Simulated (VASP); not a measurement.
# ScPd (P4mm) in VASP: a series of runs

Runs on ScPd. Level: r2SCAN. Tasks: single point.

Everything below comes from runs of VASP 6.6.1. Logs are shortened: lines on timing, memory, paths and dates and some standing lists are left out, and cuts for length are marked.

### Step 1. The cell of the first run

Symmetry: P4mm, No. 99, tetragonal system. The conventional cell has a = 3.283 Å, b = 3.283 Å, c = 3.283 Å, α = 90.00°, β = 90.00°, γ = 90.00°. Within 3.6 Å of Sc (site symmetry 4mm) lie 8 Pd at 2.75 to 2.95 Å and 6 Sc at 3.28 Å. Within 3.6 Å of Pd (site symmetry 4mm) lie 8 Sc at 2.75 to 2.95 Å and 6 Pd at 3.28 Å.

### Step 2. Single point, r2SCAN (all Pd atoms moved +0.175 Å, as atom 2 along Cartesian [0 1 0])

Contents of POSCAR:

```
ScPd
1.0
    3.2830000000      0.0000000000      0.0000000000
    0.0000000000      3.2830000000      0.0000000000
    0.0000000000      0.0000000000      3.2830000000
Sc Pd
1 1
Direct
    0.5000000000      0.5000000000      0.5000000000
    0.0000000000      0.0533049041      0.0000000000
```

Contents of INCAR.step1:

```
SYSTEM = ScPd
PREC = Accurate ; ENCUT = 520
ISMEAR = 0 ; SIGMA = 0.15
LREAL = .FALSE. ; LASPH = .TRUE.
NELM = 60 ; NBANDS = 18
GGA = PE ; ALGO = Normal
EDIFF = 1E-4 ; LWAVE = .TRUE.
LCHARG = .FALSE.
```

Contents of INCAR.step2:

```
SYSTEM = ScPd
PREC = Accurate ; ENCUT = 520
EDIFF = 1E-7 ; ISMEAR = 0
SIGMA = 0.15 ; LREAL = .FALSE.
LASPH = .TRUE. ; NELM = 60
ALGO = Normal ; ISIF = 2
LWAVE = .FALSE. ; LCHARG = .FALSE.
METAGGA = R2SCAN ; LMIXTAU = .TRUE.
NBANDS = 18 ; ISTART = 1
```

Contents of KPOINTS:

```
Automatic mesh
0
G
  14 14 14
  0 0 0
```

Potentials or basis: VASP PAW PBE potentials, release 64 (Sc_sv, Pd).

Run with:

```sh
> cat potpaw_PBE.64/Sc_sv/POTCAR potpaw_PBE.64/Pd/POTCAR > POTCAR
> cp INCAR.step1 INCAR
> mpirun -np 1 vasp_std > vasp.out
> cp INCAR.step2 INCAR
> mpirun -np 1 vasp_std > vasp.out
```

OUTCAR:

```text
SYSTEM = ScPd
   PREC = Accurate
   ENCUT = 520
   EDIFF = 1E-7
   ISMEAR = 0
   LREAL = .FALSE.
   LASPH = .TRUE.
   NELM = 60
   ISIF = 2
   METAGGA = R2SCAN
   ISTART = 1

 ion  position               nearest neighbor table
   1  0.500  0.500  0.500-   2 2.75   2 2.75   2 2.75   2 2.75   2 2.95   2 2.95   2 2.95   2 2.95

   2  0.000  0.053  0.000-   1 2.75   1 2.75   1 2.75   1 2.75   1 2.95   1 2.95   1 2.95   1 2.95

  LATTYP: Found a simple cubic cell.
 ALAT       =     3.2830000000

  Lattice vectors:

 A1 = (   3.2830000000,   0.0000000000,   0.0000000000)
 A2 = (   0.0000000000,   3.2830000000,   0.0000000000)
 A3 = (   0.0000000000,   0.0000000000,   3.2830000000)

Analysis of symmetry for initial positions (statically):
=====================================================================
 Subroutine PRICEL returns:
 Original cell was already a primitive cell.

 Routine SETGRP: Setting up the symmetry group for a
 simple cubic supercell.

 Subroutine GETGRP returns: Found  8 space group operations
 (whereof  8 operations were pure point group operations)
 out of a pool of 48 trial point group operations.

The static configuration has the point symmetry C_4v.

Analysis of symmetry for dynamics (positions and initial velocities):
=====================================================================
 Subroutine PRICEL returns:
 Original cell was already a primitive cell.

 Routine SETGRP: Setting up the symmetry group for a
 simple cubic supercell.

 Subroutine GETGRP returns: Found  8 space group operations
 (whereof  8 operations were pure point group operations)
 out of a pool of 48 trial point group operations.

The dynamic configuration has the point symmetry C_4v.

 Subroutine INISYM returns: Found  8 space group operations
 (whereof  8 operations are pure point group operations),
 and found     1 'primitive' translations

----------------------------------------------------------------------------------------

                                     Primitive cell

  volume of cell :      35.3845

  direct lattice vectors                    reciprocal lattice vectors
     3.283000000  0.000000000  0.000000000     0.304599452  0.000000000  0.000000000
     0.000000000  3.283000000  0.000000000     0.000000000  0.304599452  0.000000000
     0.000000000  0.000000000  3.283000000     0.000000000  0.000000000  0.304599452

  length of vectors
     3.283000000  3.283000000  3.283000000     0.304599452  0.304599452  0.304599452

  position of ions in fractional coordinates (direct lattice)
     0.500000000  0.500000000  0.500000000
     0.000000000  0.053304904  0.000000000

  ion indices of the primitive-cell ions
   primitive index   ion index
                 1           1
                 2           2

----------------------------------------------------------------------------------------

 KPOINTS: Automatic mesh

Automatic generation of k-mesh.
 Grid dimensions read from file:
 generate k-points for:   14   14   14

 Generating k-lattice:

  Cartesian coordinates                     Fractional coordinates (reciprocal lattice)
     0.021757104  0.000000000  0.000000000     0.071428571  0.000000000  0.000000000
     0.000000000  0.021757104  0.000000000     0.000000000  0.071428571  0.000000000
     0.000000000  0.000000000  0.021757104     0.000000000  0.000000000  0.071428571

  Length of vectors
     0.021757104  0.021757104  0.021757104

  Shift w.r.t. Gamma in fractional coordinates (k-lattice)
     0.000000000  0.000000000  0.000000000

 Subroutine IBZKPT returns following result:
 ===========================================

 Found    288 irreducible k-points:

 Following reciprocal coordinates:
            Coordinates               Weight
  0.000000  0.000000  0.000000      1.000000
  0.071429  0.000000  0.000000      4.000000
  0.000000  0.071429  0.000000      2.000000
  0.142857  0.000000  0.000000      4.000000
  0.000000  0.142857  0.000000      2.000000
  0.214286  0.000000  0.000000      4.000000
[... 16 lines left out ...]
  0.071429  0.000000  0.214286      8.000000
  0.285714  0.071429  0.000000      8.000000
 [... further k-points ...]
   k-points           NKPTS =    288   k-points in BZ     NKDIM =    288   number of bands    NBANDS=     18
   number of dos      NEDOS =    301   number of ions     NIONS =      2
   total plane-waves  NPLWV =  13824
   dimension x,y,z NGX =    24 NGY =   24 NGZ =   24
   dimension x,y,z NGXF=    48 NGYF=   48 NGZF=   48
   ions per type =               1   1
   NGX,Y,Z   is equivalent  to a cutoff of  12.15, 12.15, 12.15 a.u.
   NGXF,Y,Z  is equivalent  to a cutoff of  24.31, 24.31, 24.31 a.u.
 SYSTEM =  ScPd
   PREC   = accura    normal or accurate (medium, high low for compatibility)
   ISTART =      1    job   : 0-new  1-cont  2-samecut
   ICHARG =      0    charge: 1-file 2-atom 10-const
   ISPIN  =      1    spin polarized calculation?
   LNONCOLLINEAR =      F non collinear calculations
   LSORBIT =      F    spin-orbit coupling
   LASPH  =      T    aspherical Exc in radial PAW
   ENCUT  =  520.0 eV  38.22 Ry    6.18 a.u.   6.10  6.10  6.10*2*pi/ulx,y,z
   NELM   =     60;   NELMIN=  2; NELMDL=  0     # of ELM steps
   EDIFF  = 0.1E-06   stopping-criterion for ELM
   LREAL  =      F    real-space projection
   EDIFFG = 0.1E-05   stopping-criterion for IOM
   NSW    =      0    number of steps for IOM
   IBRION =     -1    ionic relax: 0-MD 1-quasi-New 2-CG
   NFREE  =      0    steps in history (QN), initial steepest desc. (CG)
   ISIF   =      2    stress and relaxation
   ISYM   =      2    0-nonsym 1-usesym 2-fastsym
   POTIM  = 0.5000    time-step for ionic-motion
   TEBEG  =    0.0;   TEEND  =   0.0 temperature during run
   PSTRESS=    0.0 pullay stress
   NELECT =      21.0000    total number of electrons
   NUPDOWN=      -1.0000    fix difference up-down
   EMIN   =  10.00;   EMAX   =-10.00  energy-range for DOS
   EFERMI =   0.00;   METHOD = LEGACY
   ISMEAR =     0;   SIGMA  =   0.15  broadening in eV -4-tet -1-fermi 0-gaus
   EFERMI_NEDOS =   21; number of points for ismear=-14 and -15
   IALGO  =     38    algorithm
   IMIX   =      4    mixing-type and parameters
     AMIX     =   0.40;   BMIX     =  1.00
     AMIX_MAG =   1.60;   BMIX_MAG =  1.00
  volume/ion in A,a.u.               =      17.69       119.39
  Fermi-wavevector in a.u.,A,eV,Ry     =   1.375763  2.599816 25.752082  1.892725
  Thomas-Fermi vector in A             =   2.501069
   LORBIT       =      0    0 simple, 1 ext, 2 COOP (PROOUT), +10 PAW based schemes
   METAGGA = R2SCAN    functional components
   LHFCALC =     F    Hartree Fock is set to
   AEXX    =    0.0000 exact exchange contribution
   IVDW    =     0    specifies the selected vdW correction
   LEPSILON=     F    determine dielectric tensor
   LRPA    =     F    only Hartree local field effects (RPA)
 non-spin polarized calculation
 Gauss-broadening in eV      SIGMA  =   0.15
  energy-cutoff  :      520.00
  volume of cell :       35.38
 maximum number of plane-waves:       972
   NGX = 13   NGY = 13   NGZ = 13

 number of electron      20.9999997 magnetization

 Free energy of the ion-electron system (eV)
  ---------------------------------------------------
  ext. energy  EPLUGINS =         0.00000000
  ---------------------------------------------------
  free energy    TOTEN  =       -36.12282612 eV

  energy without entropy =      -36.11282462  energy(sigma->0) =      -36.11782537

 E-fermi :   7.4907     XC(G=0): -12.6122

 val. band max:        7.4432231733   @ k =   0.3571   0.4286   0.3571
 cond. band min:       7.5116008596   @ k =   0.3571   0.1429   0.4286
 fundamental gap:      0.0683776864
 Fermi energy:         7.4906538036

 k-point     1 :       0.0000    0.0000    0.0000
  band No.  band energies     occupation
      1     -44.5415      2.00000
      2     -22.1060      2.00000
      3     -22.0985      2.00000
      4     -22.0985      2.00000
      5       0.3270      2.00000
      6       2.4412      2.00000
[... 10 lines left out ...]
     17      15.4464      0.00000
     18      15.7057      0.00000

 k-point     2 :       0.0714    0.0000    0.0000
  band No.  band energies     occupation
      1     -44.5405      2.00000
      2     -22.1097      2.00000
      3     -22.1052      2.00000
      4     -22.0979      2.00000
      5       0.4195      2.00000
      6       2.4860      2.00000
[... 10 lines left out ...]
     17      15.7152      0.00000
     18      15.9370      0.00000

 k-point     3 :       0.0000    0.0714    0.0000
  band No.  band energies     occupation
      1     -44.5405      2.00000
      2     -22.1171      2.00000
      3     -22.0978      2.00000
      4     -22.0978      2.00000
      5       0.4190      2.00000
      6       2.4703      2.00000
[... 10 lines left out ...]
     17      15.7094      0.00000
     18      15.7094      0.00000

 k-point     4 :       0.1429    0.0000    0.0000
  band No.  band energies     occupation
      1     -44.5377      2.00000
      2     -22.1411      2.00000
      3     -22.1032      2.00000
      4     -22.0961      2.00000
      5       0.6901      2.00000
      6       2.5950      2.00000
[... 10 lines left out ...]
     17      16.4243      0.00000
     18      16.5584      0.00000

 k-point     5 :       0.0000    0.1429    0.0000
  band No.  band energies     occupation
      1     -44.5377      2.00000
      2     -22.1483      2.00000
      3     -22.0959      2.00000
      4     -22.0959      2.00000
      5       0.6881      2.00000
      6       2.5541      2.00000
[... 10 lines left out ...]
     17      16.4071      0.00000
     18      16.4071      0.00000

 k-point     6 :       0.2143    0.0000    0.0000
  band No.  band energies     occupation
      1     -44.5336      2.00000
      2     -22.1860      2.00000
      3     -22.1002      2.00000
      4     -22.0934      2.00000
      5       1.1162      2.00000
      6       2.7261      2.00000
[... 10 lines left out ...]
     17      17.4126      0.00000
     18      17.4434      0.00000

 k-point     7 :       0.0000    0.2143    0.0000
  band No.  band energies     occupation
      1     -44.5336      2.00000
      2     -22.1930      2.00000
      3     -22.0931      2.00000
      4     -22.0931      2.00000
      5       1.1115      2.00000
      6       2.6819      2.00000
[... 10 lines left out ...]
     17      17.3858      0.00000
     18      17.3858      0.00000

 k-point     8 :       0.2857    0.0000    0.0000
  band No.  band energies     occupation
      1     -44.5290      2.00000
      2     -22.2355      2.00000
      3     -22.0969      2.00000
      4     -22.0905      2.00000
      5       1.6478      2.00000
      6       2.8733      2.00000
[... 10 lines left out ...]
     17      18.4836      0.00000
     18      18.5715      0.00000
[... 229 lines left out ...]
     17      15.9874      0.00000
     18      16.5985      0.00000

 k-point    20 :       0.0714    0.0000    0.1429
  band No.  band energies     occupation
      1     -44.5367      2.00000
      2     -22.1403      2.00000
      3     -22.1069      2.00000
      4     -22.1024      2.00000
      5       0.7772      2.00000
      6       2.6454      2.00000
[... 10 lines left out ...]
     17      16.0055      0.00000
     18      16.7387      0.00000

 k-point    21 :       0.2143    0.0714    0.0000
  band No.  band energies     occupation
      1     -44.5326      2.00000
      2     -22.1849      2.00000
      3     -22.1108      2.00000
      4     -22.0926      2.00000
      5       1.1950      2.00000
      6       2.7561      2.00000
[... 10 lines left out ...]
     17      16.9447      0.00000
     18      17.5496      0.00000

 k-point    22 :       0.0000    0.2143    0.0714
  band No.  band energies     occupation
      1     -44.5326      2.00000
      2     -22.1919      2.00000
      3     -22.1038      2.00000
      4     -22.0923      2.00000
      5       1.1910      2.00000
      6       2.7188      2.00000
[... 10 lines left out ...]
     17      16.8971      0.00000
     18      17.5272      0.00000

 k-point    23 :       0.0714    0.0000    0.2143
  band No.  band energies     occupation
      1     -44.5326      2.00000
      2     -22.1850      2.00000
      3     -22.1041      2.00000
      4     -22.0994      2.00000
      5       1.1954      2.00000
      6       2.7680      2.00000
[... 10 lines left out ...]
     17      16.9257      0.00000
     18      17.5868      0.00000

 k-point    24 :       0.2857    0.0714    0.0000
  band No.  band energies     occupation
      1     -44.5280      2.00000
      2     -22.2341      2.00000
      3     -22.1072      2.00000
      4     -22.0896      2.00000
      5       1.7133      2.00000
      6       2.9017      2.00000
[... 10 lines left out ...]
     17      17.8919      0.00000
     18      18.6693      0.00000

 [... further k-points ...]
[... 5 lines left out ...]
  --------------------------------------------------------------------------------------
  -------------------------------------------------------------------------------------
  Total        0.6491486      0.5516293      0.6491486      0.0000000      0.0000000     -0.0000000
  in kB       29.3928753     24.9772846     29.3928753      0.0000000      0.0000000     -0.0000000
  external PRESSURE =      27.9210118 kB  Pullay stress =       0.0000000 kB

 VOLUME and BASIS-vectors are now :
 -----------------------------------------------------------------------------
  energy-cutoff  :      520.00
  volume of cell :       35.38
      direct lattice vectors                 reciprocal lattice vectors
     3.283000000  0.000000000  0.000000000     0.304599452  0.000000000  0.000000000
     0.000000000  3.283000000  0.000000000     0.000000000  0.304599452  0.000000000
     0.000000000  0.000000000  3.283000000     0.000000000  0.000000000  0.304599452

 POSITION                                       TOTAL-FORCE (eV/Angst)
 -----------------------------------------------------------------------------------
      1.64150      1.64150      1.64150        -0.000000      0.608911     -0.000000
      0.00000      0.17500      0.00000         0.000000     -0.608911      0.000000
 -----------------------------------------------------------------------------------
    total drift:                                0.000000      0.000360     -0.000001

  FREE ENERGIE OF THE ION-ELECTRON SYSTEM (eV)
  ---------------------------------------------------
  free  energy   TOTEN  =       -36.1228261235 eV

  energy  without entropy=      -36.1128246206  energy(sigma->0) =      -36.11782537
```

Wall time 2.4 min (1 thread of Intel Xeon 6975P-C (Granite Rapids), shared host); peak memory 0.3 GiB.

What came out:

```yaml
Free_energy: -36.1228 eV
Pressure: 2.8 GPa
Largest_force: 0.609 eV/Å
Band_gap_on_the_k_mesh: zero (an odd number of electrons rules out a gap without spin polarisation)
```

Forces on the atoms (eV/Å):
```
Sc   0.000  0.609  0.000
Pd   0.000 -0.609  0.000
```

Caveat: the cell differs from its parent crystal (all Pd atoms moved +0.175 Å, as atom 2 along Cartesian [0 1 0]); the PAW data sets were made with another functional, which shifts forces and pressure a little.

(Continued in part 2 of 2.)

The gap in the log of VASP goes by the Fermi energy; the results here count the filled bands.